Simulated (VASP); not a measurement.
# HgPt (Pmmm) in VASP: a series of runs

Runs on HgPt. Level: PBEsol. Tasks: single point.

All numbers are computed with VASP 6.6.1; they aren't measurements. Logs are shortened: lines on timing, memory, paths and dates and some standing lists are left out, and cuts for length are marked.

## 1. The cell of the first run

It takes space group Pmmm (No. 47, orthorhombic). The conventional cell has a = 2.793 Å, b = 3.149 Å, c = 3.825 Å, α = 90.00°, β = 90.00°, γ = 90.00°. Within 3.9 Å of Hg (site symmetry mmm) lie 6 Hg at 2.79 to 3.83 Å and 8 Pt at 2.84 Å. Pt (site symmetry mmm) has 6 Pt at 2.79 to 3.83 Å and 8 Hg at 2.84 Å within 3.9 Å.

## 2. Single point, PBEsol (strain -0.0600 x Voigt [1, -1, 0, 0, 0, 0])

Contents of INCAR:

```
SYSTEM = HgPt
PREC = Accurate
ENCUT = 520
EDIFF = 1E-7
ISMEAR = 0
SIGMA = 0.15
LREAL = .False.
LASPH = .True.
NELM = 80
ALGO = Fast
ISIF = 2
LWAVE = .False.
LCHARG = .False.
GGA = PS
NBANDS = 18
```

Contents of KPOINTS:

```
Automatic mesh
0
Gamma
  16 16 12
  0 0 0
```

Contents of POSCAR:

```
HgPt
1.0
    2.7927400000      0.0000000000      0.0000000000
    0.0000000000      3.1492600000      0.0000000000
    0.0000000000      0.0000000000      3.8250000000
Hg Pt
1 1
Direct
    0.0000000000      0.0000000000      0.0000000000
    0.5000000000      0.5000000000      0.5000000000
```

Potentials or basis: VASP PAW PBE potentials, release 64 (Hg, Pt).

Launch:

```sh
$ cat potpaw_PBE.64/Hg/POTCAR potpaw_PBE.64/Pt/POTCAR > POTCAR
$ mpirun -np 1 vasp_std > vasp.out
```

OUTCAR:

```text
SYSTEM = HgPt
   PREC = Accurate
   ENCUT = 520
   EDIFF = 1E-7
   ISMEAR = 0
   LREAL = .False.
   LASPH = .True.
   NELM = 80
   ISIF = 2
   GGA = PS

 ion  position               nearest neighbor table
   1  0.000  0.000  0.000-   2 2.84   2 2.84   2 2.84   2 2.84   2 2.84   2 2.84   2 2.84   2 2.84

   2  0.500  0.500  0.500-   1 2.84   1 2.84   1 2.84   1 2.84   1 2.84   1 2.84   1 2.84   1 2.84

  LATTYP: Found a simple orthorhombic cell.
 ALAT       =     2.7927400000
 B/A-ratio  =     1.1276595745
 C/A-ratio  =     1.3696226645

  Lattice vectors:

 A1 = (   2.7927400000,   0.0000000000,   0.0000000000)
 A2 = (   0.0000000000,   3.1492600000,   0.0000000000)
 A3 = (   0.0000000000,   0.0000000000,   3.8250000000)

Analysis of symmetry for initial positions (statically):
=====================================================================
 Subroutine PRICEL returns:
 Original cell was already a primitive cell.

 Routine SETGRP: Setting up the symmetry group for a
 simple orthorhombic supercell.

 Subroutine GETGRP returns: Found  8 space group operations
 (whereof  8 operations were pure point group operations)
 out of a pool of  8 trial point group operations.

The static configuration has the point symmetry D_2h.

Analysis of symmetry for dynamics (positions and initial velocities):
=====================================================================
 Subroutine PRICEL returns:
 Original cell was already a primitive cell.

 Routine SETGRP: Setting up the symmetry group for a
 simple orthorhombic supercell.

 Subroutine GETGRP returns: Found  8 space group operations
 (whereof  8 operations were pure point group operations)
 out of a pool of  8 trial point group operations.

The dynamic configuration has the point symmetry D_2h.

 Subroutine INISYM returns: Found  8 space group operations
 (whereof  8 operations are pure point group operations),
 and found     1 'primitive' translations

----------------------------------------------------------------------------------------

                                     Primitive cell

  volume of cell :      33.6411

  direct lattice vectors                    reciprocal lattice vectors
     2.792740000  0.000000000  0.000000000     0.358071285  0.000000000  0.000000000
     0.000000000  3.149260000  0.000000000     0.000000000  0.317534913  0.000000000
     0.000000000  0.000000000  3.825000000     0.000000000  0.000000000  0.261437908

  length of vectors
     2.792740000  3.149260000  3.825000000     0.358071285  0.317534913  0.261437908

  position of ions in fractional coordinates (direct lattice)
     0.000000000  0.000000000  0.000000000
     0.500000000  0.500000000  0.500000000

  ion indices of the primitive-cell ions
   primitive index   ion index
                 1           1
                 2           2

----------------------------------------------------------------------------------------

 KPOINTS: Automatic mesh

Automatic generation of k-mesh.
 Grid dimensions read from file:
 generate k-points for:   16   16   12

 Generating k-lattice:

  Cartesian coordinates                     Fractional coordinates (reciprocal lattice)
     0.022379455  0.000000000  0.000000000     0.062500000  0.000000000  0.000000000
     0.000000000  0.019845932  0.000000000     0.000000000  0.062500000  0.000000000
     0.000000000  0.000000000  0.021786492     0.000000000  0.000000000  0.083333333

  Length of vectors
     0.022379455  0.019845932  0.021786492

  Shift w.r.t. Gamma in fractional coordinates (k-lattice)
     0.000000000  0.000000000  0.000000000

 Subroutine IBZKPT returns following result:
 ===========================================

 Found    567 irreducible k-points:

 Following reciprocal coordinates:
            Coordinates               Weight
  0.000000  0.000000  0.000000      1.000000
  0.062500  0.000000  0.000000      2.000000
  0.125000  0.000000  0.000000      2.000000
  0.187500  0.000000  0.000000      2.000000
  0.250000  0.000000  0.000000      2.000000
  0.312500  0.000000  0.000000      2.000000
[... 16 lines left out ...]
  0.250000  0.125000  0.000000      4.000000
  0.312500  0.125000  0.000000      4.000000
 [... further k-points ...]
   k-points           NKPTS =    567   k-points in BZ     NKDIM =    567   number of bands    NBANDS=     18
   number of dos      NEDOS =    301   number of ions     NIONS =      2
   total plane-waves  NPLWV =  16128
   dimension x,y,z NGX =    24 NGY =   24 NGZ =   28
   dimension x,y,z NGXF=    48 NGYF=   48 NGZF=   56
   ions per type =               1   1
   NGX,Y,Z   is equivalent  to a cutoff of  14.29, 12.67, 12.17 a.u.
   NGXF,Y,Z  is equivalent  to a cutoff of  28.57, 25.34, 24.34 a.u.
 SYSTEM =  HgPt
   PREC   = accura    normal or accurate (medium, high low for compatibility)
   ISTART =      0    job   : 0-new  1-cont  2-samecut
   ICHARG =      2    charge: 1-file 2-atom 10-const
   ISPIN  =      1    spin polarized calculation?
   LNONCOLLINEAR =      F non collinear calculations
   LSORBIT =      F    spin-orbit coupling
   LASPH  =      T    aspherical Exc in radial PAW
   ENCUT  =  520.0 eV  38.22 Ry    6.18 a.u.   5.19  5.86  7.11*2*pi/ulx,y,z
   NELM   =     80;   NELMIN=  2; NELMDL= -5     # of ELM steps
   EDIFF  = 0.1E-06   stopping-criterion for ELM
   LREAL  =      F    real-space projection
   EDIFFG = 0.1E-05   stopping-criterion for IOM
   NSW    =      0    number of steps for IOM
   IBRION =     -1    ionic relax: 0-MD 1-quasi-New 2-CG
   NFREE  =      0    steps in history (QN), initial steepest desc. (CG)
   ISIF   =      2    stress and relaxation
   ISYM   =      2    0-nonsym 1-usesym 2-fastsym
   POTIM  = 0.5000    time-step for ionic-motion
   TEBEG  =    0.0;   TEEND  =   0.0 temperature during run
   PSTRESS=    0.0 pullay stress
   NELECT =      22.0000    total number of electrons
   NUPDOWN=      -1.0000    fix difference up-down
   EMIN   =  10.00;   EMAX   =-10.00  energy-range for DOS
   EFERMI =   0.00;   METHOD = LEGACY
   ISMEAR =     0;   SIGMA  =   0.15  broadening in eV -4-tet -1-fermi 0-gaus
   EFERMI_NEDOS =   21; number of points for ismear=-14 and -15
   IALGO  =     68    algorithm
   IMIX   =      4    mixing-type and parameters
     AMIX     =   0.40;   BMIX     =  1.00
     AMIX_MAG =   1.60;   BMIX_MAG =  1.00
  volume/ion in A,a.u.               =      16.82       113.51
  Fermi-wavevector in a.u.,A,eV,Ry     =   1.420994  2.685289 27.473209  2.019224
  Thomas-Fermi vector in A             =   2.541851
   LORBIT       =      0    0 simple, 1 ext, 2 COOP (PROOUT), +10 PAW based schemes
   GGA     = PS    functional components
   LHFCALC =     F    Hartree Fock is set to
   AEXX    =    0.0000 exact exchange contribution
   IVDW    =     0    specifies the selected vdW correction
   LEPSILON=     F    determine dielectric tensor
   LRPA    =     F    only Hartree local field effects (RPA)
 non-spin polarized calculation
 RMM-DIIS sequential band-by-band and
 Gauss-broadening in eV      SIGMA  =   0.15
  energy-cutoff  :      520.00
  volume of cell :       33.64
 maximum number of plane-waves:       928
 NGX is ok and might be reduce to    24
   NGX = 11   NGY = 11   NGZ = 15

 number of electron      21.9999996 magnetization

 Free energy of the ion-electron system (eV)
  ---------------------------------------------------
  ext. energy  EPLUGINS =         0.00000000
  ---------------------------------------------------
  free energy    TOTEN  =        -7.42572872 eV

  energy without entropy =       -7.41725050  energy(sigma->0) =       -7.42148961

 E-fermi :   7.3458     XC(G=0): -12.9621

 val. band max:        7.3449776719   @ k =   0.4375   0.1250   0.5000
 cond. band min:       7.3462791052   @ k =   0.5000   0.5000   0.1667
 fundamental gap:      0.0013014334
 Fermi energy:         7.3458036740

 k-point     1 :       0.0000    0.0000    0.0000
  band No.  band energies     occupation
      1      -3.4209      2.00000
      2      -1.6866      2.00000
      3      -1.2115      2.00000
      4      -0.0716      2.00000
      5       0.6003      2.00000
      6       0.9663      2.00000
[... 10 lines left out ...]
     17      22.2181      0.00000
     18      23.7030      0.00000

 k-point     2 :       0.0625    0.0000    0.0000
  band No.  band energies     occupation
      1      -3.3141      2.00000
      2      -1.6146      2.00000
      3      -1.1814      2.00000
      4      -0.0506      2.00000
      5       0.5431      2.00000
      6       0.9154      2.00000
[... 10 lines left out ...]
     17      22.2779      0.00000
     18      23.9095      0.00000

 k-point     3 :       0.1250    0.0000    0.0000
  band No.  band energies     occupation
      1      -3.0016      2.00000
      2      -1.4064      2.00000
      3      -1.0913      2.00000
      4       0.0101      2.00000
      5       0.3840      2.00000
      6       0.7733      2.00000
[... 10 lines left out ...]
     17      22.4096      0.00000
     18      24.5147      0.00000

 k-point     4 :       0.1875    0.0000    0.0000
  band No.  band energies     occupation
      1      -2.5104      2.00000
      2      -1.0954      2.00000
      3      -0.9296      2.00000
      4       0.1038      2.00000
      5       0.1559      2.00000
      6       0.5684      2.00000
[... 375 lines left out ...]
      4      -0.0871      2.00000
      5       0.2327      2.00000
      6       0.5087      2.00000
[... 10 lines left out ...]
     17      23.5397      0.00000
     18      23.9827      0.00000

 k-point    23 :       0.2500    0.1250    0.0000
  band No.  band energies     occupation
      1      -1.6733      2.00000
      2      -0.6841      2.00000
      3      -0.5574      2.00000
      4      -0.2143      2.00000
      5       0.1520      2.00000
      6       0.3211      2.00000
[... 10 lines left out ...]
     17      24.1968      0.00000
     18      24.2192      0.00000

 k-point    24 :       0.3125    0.1250    0.0000
  band No.  band energies     occupation
      1      -1.1459      2.00000
      2      -0.5131      2.00000
      3      -0.4300      2.00000
      4      -0.2145      2.00000
      5       0.1709      2.00000
      6       0.4126      2.00000
[... 10 lines left out ...]
     17      22.8500      0.00000
     18      23.3897      0.00000

 [... further k-points ...]

------------------------ aborting loop because EDIFF is reached ----------------------------------------

  FORCE on cell =-STRESS in cart. coord.  units (eV):
  Direction    XX          YY          ZZ          XY          YZ          ZX
  --------------------------------------------------------------------------------------
  -------------------------------------------------------------------------------------
  Total        3.2763853      0.1502327      0.8704672      0.0000000      0.0000000      0.0000000
  in kB      156.0396930      7.1549145     41.4564886      0.0000000      0.0000000      0.0000000
  external PRESSURE =      68.2170320 kB  Pullay stress =       0.0000000 kB

 VOLUME and BASIS-vectors are now :
 -----------------------------------------------------------------------------
  energy-cutoff  :      520.00
  volume of cell :       33.64
      direct lattice vectors                 reciprocal lattice vectors
     2.792740000  0.000000000  0.000000000     0.358071285  0.000000000  0.000000000
     0.000000000  3.149260000  0.000000000     0.000000000  0.317534913  0.000000000
     0.000000000  0.000000000  3.825000000     0.000000000  0.000000000  0.261437908

 POSITION                                       TOTAL-FORCE (eV/Angst)
 -----------------------------------------------------------------------------------
      0.00000      0.00000      0.00000         0.000000      0.000000      0.000000
      1.39637      1.57463      1.91250         0.000000      0.000000      0.000000
 -----------------------------------------------------------------------------------
    total drift:                                0.000000      0.000000     -0.000000

  FREE ENERGIE OF THE ION-ELECTRON SYSTEM (eV)
  ---------------------------------------------------
  free  energy   TOTEN  =        -7.4257287174 eV

  energy  without entropy=       -7.4172504988  energy(sigma->0) =       -7.42148961
```

Wall time 5.1 min (1 thread of AMD EPYC 7R43 (Zen 3), shared host); peak memory 0.4 GiB.

What came out:

```yaml
Free_energy: -7.4257 eV
Pressure: 6.8 GPa
Band_gap_on_the_k_mesh: zero (bands 11 and 12 overlap by 3.91 eV)
```

Stress tensor (GPa, compression positive):
```
15.60  0.00  0.00
 0.00  0.72  0.00
 0.00  0.00  4.15
```

Levels at points of the mesh, in eV from the Fermi level:
```csv
k point,band 8,band 9,band 10,band 11,band 12,band 13,band 14,band 15
"(0.00, 0.00, 0.00)",-2.85,-1.25,-0.94,-0.77,1.52,6.44,6.71,10.66
"(0.50, 0.00, 0.00)",-3.50,-3.01,-2.54,-1.94,1.86,9.24,9.99,10.94
"(0.00, 0.50, 0.00)",-4.27,-3.99,-1.76,-1.34,-0.07,8.50,9.61,9.93
"(0.50, 0.50, 0.00)",-1.50,-1.35,-0.34,0.03,0.06,4.19,5.63,9.46
"(0.00, 0.00, 0.50)",-4.52,-2.71,-2.35,-1.69,-0.93,11.94,12.51,13.12
"(0.50, 0.00, 0.50)",-1.93,-1.60,-1.26,-0.77,-0.73,3.12,4.34,12.58
"(0.00, 0.50, 0.50)",-2.24,-1.75,-1.32,-1.12,-0.94,2.28,2.36,14.39
"(0.50, 0.50, 0.50)",-4.28,-1.61,-0.07,1.93,5.54,5.57,5.79,6.34
```

Caveat: the cell differs from its parent crystal (strain -0.0600 x Voigt [1, -1, 0, 0, 0, 0]); the stress differs along the axes, from 1 to 16 GPa; the PAW data sets were made with another functional, which shifts forces and pressure a little; spin-orbit coupling is left out, which moves the levels of the heavy elements.

(Continued in part 2 of 2.)
